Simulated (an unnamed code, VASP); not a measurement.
# Cross-check of SiP2 between VASP and the unnamed code

Aim: how closely do two programs agree when they are given the same cell, functional and k mesh? The cell is taken from a series of runs on this material, whose earlier steps may have relaxed, scaled, displaced or heated it; both programs get it as it stands.

Calculated with the unnamed code; plane waves, with VASP 6.6.1 beside it; PBEsol and LDA.

## (1) Starting point

The structure is cubic, space group Pa-3 (No. 205). Conventional cell: a = 5.681 Å, b = 5.681 Å, c = 5.681 Å, α = 90.00°, β = 90.00°, γ = 90.00°. Nearest to Si lie 6 P at 2.39 Å. Nearest to P lie 1 P at 2.16 Å and 3 Si at 2.39 Å. Farther neighbours are not listed.

## (2) the unnamed code: relaxation of cell and atoms, PBEsol

The unnamed code runs on its default PAW (the set named soft_2) files.

The relaxed volume is the usual yardstick between codes: in a stiff, nearly cubic crystal its relative difference is about their pressure difference at one cell divided by the bulk modulus.

Input file input.yaml:

```yaml
crystal:
  lattice:
    - [5.681, 0.0, 0.0]
    - [0.0, 5.681, 0.0]
    - [0.0, 0.0, 5.681]
  atoms:
    - { symbol: Si, position: [0.0, 0.0, 0.0] }
    - { symbol: Si, position: [0.5, 0.0, 0.5] }
    - { symbol: Si, position: [0.5, 0.5, 0.0] }
    - { symbol: Si, position: [0.0, 0.5, 0.5] }
    - { symbol: P, position: [0.39047, 0.39047, 0.39047] }
    - { symbol: P, position: [0.10953, 0.60953, 0.89047] }
    - { symbol: P, position: [0.89047, 0.10953, 0.60953] }
    - { symbol: P, position: [0.60953, 0.89047, 0.10953] }
    - { symbol: P, position: [0.60953, 0.60953, 0.60953] }
    - { symbol: P, position: [0.89047, 0.39047, 0.10953] }
    - { symbol: P, position: [0.10953, 0.89047, 0.39047] }
    - { symbol: P, position: [0.39047, 0.10953, 0.89047] }
kpoints:
  mp_grid: { grid: [6, 6, 6] }
hamiltonian:
  xc: pbesol
scf:
  occupations: { method: gaussian, width: 0.1 }
output:
  forces: true
  stress: true
  eigenvalues: true
relax:
  adjacent_minimum: "off"
  f_tol: 0.005
  max_steps: 60
  cell: { stress_tol: 0.03 }
```

On the command line:

```
dft run input.yaml --threads 4 --pin off --max-ram 16384MiB --backend cpu --events-out ev --progress --plain --runs-dir out
```

Numbers of over 12 decimals in the logs are rounded to 6 here.

The program printed:

```text
Engine: dft, x86_64-unknown-linux-gnu
Pseudopotentials: kind: paw
Pseudopotential: Si, paw, valence charge 4, recommended cutoff 420 eV (normal), Si.paw
Pseudopotential: P, paw, valence charge 5, recommended cutoff 420 eV (normal), P.paw
Functional definition: PBEsol
  exchange = pbesol_x
  correlation = pbesol_c
Crystal: 12 atoms, lattice volume = 183.347 Å³
Basis set: ecut = 420 eV, 3695 PW (Γ), exchange–correlation on 80×80×80 points (8 copies of the dense FFT grid, shifted against one another)
Bands: 40, of which v1, the nominal top of the filled ones, is band 28 counted from 1 (27 counted from 0)
Symmetry: 24 space group operations
Space group: Pa-3 (ITA 205), of the structure as read, at distance tolerance 5.7e-5 Å
k-points: 24 of 216
Non-local potential: Si, projectors of the file, l = 0: 2, l = 1: 2, l = 2: 2
Non-local potential: P, projectors of the file, l = 0: 2, l = 1: 2, l = 2: 2
PAW form: soft (Blöchl's): semilocal exchange-correlation on the pseudo side does not see the compensation charge
PAW frozen core: Si, regenerated for the run's functional, and the local potential with it (the file was generated under x = pbe(κ = 0.804, μ = 0.219515), c = pbe(β = 0.066725))
PAW frozen core: P, regenerated for the run's functional, and the local potential with it (the file was generated under x = pbe(κ = 0.804, μ = 0.219515), c = pbe(β = 0.066725))
PAW one-centre angular grid: Si, 110 points (default); XC on 64 Gauss nodes
PAW one-centre angular grid: P, 110 points (default); XC on 64 Gauss nodes
Initial density: superposition of atomic densities (neutral atoms: chi_scale 0, normalization atom), corrected by the library's trained network
Initial wavefunctions: pseudopotential atomic-orbital guess
Functional: x = pbesol(κ = 0.804, μ = 0.123457), c = pbesol(β = 0.046)
SCF iter   1: F=—  HF=-8408.861102 eV  |F-HF|=—  |Δ(HF+E_count)|=         —  Δρ=5.01e-3  dr2=4.87e-2  ethr=1.77e-3  ⟨swp⟩=9.0  Hψ=5564  notcnv=0  defer=11
preconditioner: auto → Kerker (q_TF=auto, 2.239 Å⁻¹)  [metal: Δε(μ)=0.031 eV  Ē_g=9.207 eV  σ=0.100 eV  W_gap=0.17  n_scr=32 (ndim 8)  ℏωp=20.5 eV  f_vac=0.000  D(μ)=2.61/eV (n_scr^D=18)]
SCF iter   2: F=—  HF=-8408.851348 eV  |F-HF|=—  |Δ(HF+E_count)|=   9.75e-3  Δρ=2.87e-3  dr2=1.62e-2  ethr=8.70e-5  ⟨swp⟩=1.8  Hψ=1538  notcnv=0  defer=11
SCF iter   3: F=—  HF=-8408.846864 eV  |F-HF|=—  |Δ(HF+E_count)|=   4.48e-3  Δρ=3.75e-4  dr2=3.49e-4  ethr=2.90e-5  ⟨swp⟩=2.8  Hψ=1540  notcnv=0  defer=11
SCF iter   4: F=—  HF=-8408.846834 eV  |F-HF|=—  |Δ(HF+E_count)|=   3.03e-5  Δρ=1.01e-4  dr2=2.22e-5  ethr=6.23e-7  ⟨swp⟩=2.1  Hψ=1517  notcnv=0  defer=11
SCF iter   5: F=—  HF=-8408.846734 eV  |F-HF|=—  |Δ(HF+E_count)|=   1.00e-4  Δρ=1.81e-5  dr2=4.66e-7  ethr=3.96e-8  ⟨swp⟩=2.2  Hψ=1533  notcnv=0  defer=11
SCF iter   6: F=-8408.846734 eV  HF=-8408.846734 eV  |F-HF|=3.09e-9  |Δ(HF+E_count)|=   1.71e-7  Δρ=2.17e-6  dr2=7.46e-9  ethr=1.79e-10  ⟨swp⟩=13.9  Hψ=5102  notcnv=0
SCF 1 converged in 6 iterations: F = -8408.846734 eV  dr2 = 7.46e-9
  greatest PAW one-centre occupation: 0.791 electrons in one spin orbital (limit 2), on the P atom at site 11 (counted from 0), in its partial waves of l = 0
relax step   1: F+E_penalty+E_count = -8408.84673371 eV  Δ(F+E_penalty+E_count) = +0.000e0 eV  max|allowed force component| = 2.649e-2 eV/Å  Δτ_max = 0.0000 Å  P = +0.742 GPa  Ω = 183.347 Å³  (6 SCF iters, dr2 threshold 1.00e-7 eV, accepted)
[...]
relax step   2: F+E_penalty+E_count = -8408.84888396 eV  Δ(F+E_penalty+E_count) = -2.150e-3 eV  max|allowed force component| = 1.089e-2 eV/Å  Δτ_max = 0.0003 Å  P = +0.191 GPa  Ω = 184.120 Å³  energy of the carried Pulay correction = -1.671e-4 eV  (3 SCF iters, dr2 threshold 1.20e-6 eV, accepted)
[...]
relax step   3: F+E_penalty+E_count = -8408.84901815 eV  Δ(F+E_penalty+E_count) = -1.342e-4 eV  max|allowed force component| = 1.217e-3 eV/Å  Δτ_max = 0.0004 Å  P = +0.001 GPa  Ω = 184.375 Å³  energy of the carried Pulay correction = -2.220e-4 eV  (4 SCF iters, dr2 threshold 9.15e-8 eV, accepted)
[...]
relax step   4: F+E_penalty+E_count = -8408.84925889 eV  Δ(F+E_penalty+E_count) = -2.407e-4 eV  max|allowed force component| = 1.212e-3 eV/Å  Δτ_max = 0.0000 Å  P = +0.003 GPa  Ω = 184.375 Å³  stress off target by 3.31e-3 GPa  SCF on the basis re-selected at this cell (its energy is not comparable with the rows above)  (4 SCF iters)
basis re-selected at this cell: Δ(F+E_penalty+E_count) = -2.407e-4 eV, ΔP = +0.002 GPa vs the last step (what re-selecting the basis moved, of the pressure what is left beyond the Pulay correction that the steps carried, after the strain that the cell walked since its last selection, with what the two solves' SCF thresholds leave and, on support functions, any second-order correction that the steps lacked; it is no m [...]
SCF converged after 4 iterations
Free energy (F): -8408.849259 eV
Harris-Foulkes:  -8408.849259 eV  (|F-HF|=0.00e0)
Internal energy: -8408.836643 eV  (E = F + TS)
E sigma→0 (E₀):  -8408.842951 eV
Entropy (-TS):   -0.012616 eV (-1.051 meV/atom)
Fermi energy:    9.829000 eV
--- Per-component energies (eV) ---
  E_band       = 194.642846
  E_kinetic    = 745.363885
  E_local      = -325.605015  (includes V_loc(G=0)·N_el)
  E_nonlocal   = 369.650413
  E_hartree    = 81.568786
  E_xc         = -717.549432
  E_vxc        = -687.431113  (∫ρ·V_xc dr)
  E_paw        = -6428.003152  (= ΣΔE_a)
  E_vpaw       = -70.472934  (= ΣTr[D̂ρ^β])
  E_aug_tail   = 0.000045  (compensation charges beyond the density's cutoff)
  E_ewald      = -2134.757184
  E_core_change = 0.495011  (= ΣΔE_core)
  E_smearing   = -0.012616  (= −TS)
  E_closure    = 0.000000  (closes the sum)
  Σ components = -8408.849259   (vs F -8408.849259, Δ=0.00e0)
--- Forces (eV/Å), atoms counted from 1 ---
  atom   1  Si     0.00000000     0.00000000    -0.00000000
  atom   2  Si    -0.00000000     0.00000000     0.00000000
  atom   3  Si     0.00000000     0.00000000    -0.00000000
  atom   4  Si     0.00000000     0.00000000     0.00000000
  atom   5  P     -0.00121166    -0.00121166    -0.00121166
  atom   6  P      0.00121166     0.00121166    -0.00121166
  atom   7  P     -0.00121166     0.00121166     0.00121166
  atom   8  P      0.00121166    -0.00121166     0.00121166
  atom   9  P      0.00121166     0.00121166     0.00121166
  atom  10  P     -0.00121166    -0.00121166     0.00121166
  atom  11  P      0.00121166    -0.00121166    -0.00121166
  atom  12  P     -0.00121166     0.00121166    -0.00121166
  max |Σ_I F_I| component: 6.48e-17 eV/Å
--- Stress (GPa, compression-positive) ---
        0.003314      -0.000000      -0.000000
       -0.000000       0.003314       0.000000
       -0.000000       0.000000       0.003314
  P = ⅓ Tr σ = 0.0033 GPa (0.033 kbar)
--- Band table (eV; the first three rows and the last of 24) ---
  k-point 0: bands = [... 24 lower, 8.7776, 8.7776, 10.0599, 10.0599, 11.3539, 11.7813, 12.7702, 12.7702, ... 8 higher]
  k-point 1: bands = [... 24 lower, 8.9771, 9.0415, 9.2026, 10.0888, 11.5540, 11.7721, 12.8513, 12.8550, ... 8 higher]
  k-point 2: bands = [... 24 lower, 8.2071, 8.8761, 9.8511, 10.1224, 11.2277, 11.6486, 12.0912, 12.8236, ... 8 higher]
  k-point 23: bands = [... 24 lower, 7.5527, 7.5527, 7.5527, 7.5527, 9.2365, 9.2365, 9.2365, 9.2365, ... 8 higher]
--- Relaxed structure (3 steps of the walk, 3 accepted, 1 SCFs on fresh bases) ---
  F+E_penalty+E_count = -8408.84925889 eV   max|allowed force component| = 1.212e-3 eV/Å   (the final SCF, on the basis selected at the relaxed cell)
  cell:  # Å, volume = 184.3747 Å³
    - [5.691592, 0, 0]
    - [0, 5.691592, 0.0]
    - [0, 0.0, 5.691592]
  atoms:
    - { symbol: Si, position: [0, 0, 0] }
    - { symbol: Si, position: [0.5, 0, 0.5] }
    - { symbol: Si, position: [0.5, 0.5, 0] }
    - { symbol: Si, position: [0, 0.5, 0.5] }
    - { symbol: P, position: [0.390398, 0.390398, 0.390398] }
    - { symbol: P, position: [0.109602, 0.609602, 0.890398] }
    - { symbol: P, position: [0.890398, 0.109602, 0.609602] }
    - { symbol: P, position: [0.609602, 0.890398, 0.109602] }
    - { symbol: P, position: [0.609602, 0.609602, 0.609602] }
    - { symbol: P, position: [0.890398, 0.390398, 0.109602] }
    - { symbol: P, position: [0.109602, 0.890398, 0.390398] }
    - { symbol: P, position: [0.390398, 0.109602, 0.890398] }
```

Wall time 9.5 s (4 threads of Intel Xeon Platinum 8375C at 2.90GHz (Ice Lake), shared host); peak memory 0.65 GiB.

(Part 1 of 2 ends here.)

[Lines on the potential files, build, host, timing and source positions are cut from VASP's logs without a mark.]

[Logs are printed without paths, hosts, clocks, repeated set-up lines and the standing remarks that a program may print on its own settings, such as how far it seeks lower states.]

[Hosts, paths, dates, database ids (printed as entryN), source tags and the programs' standing remarks are cut or masked in the printed files.]

[VASP runs that did not converge can be left out without a line of their own.]
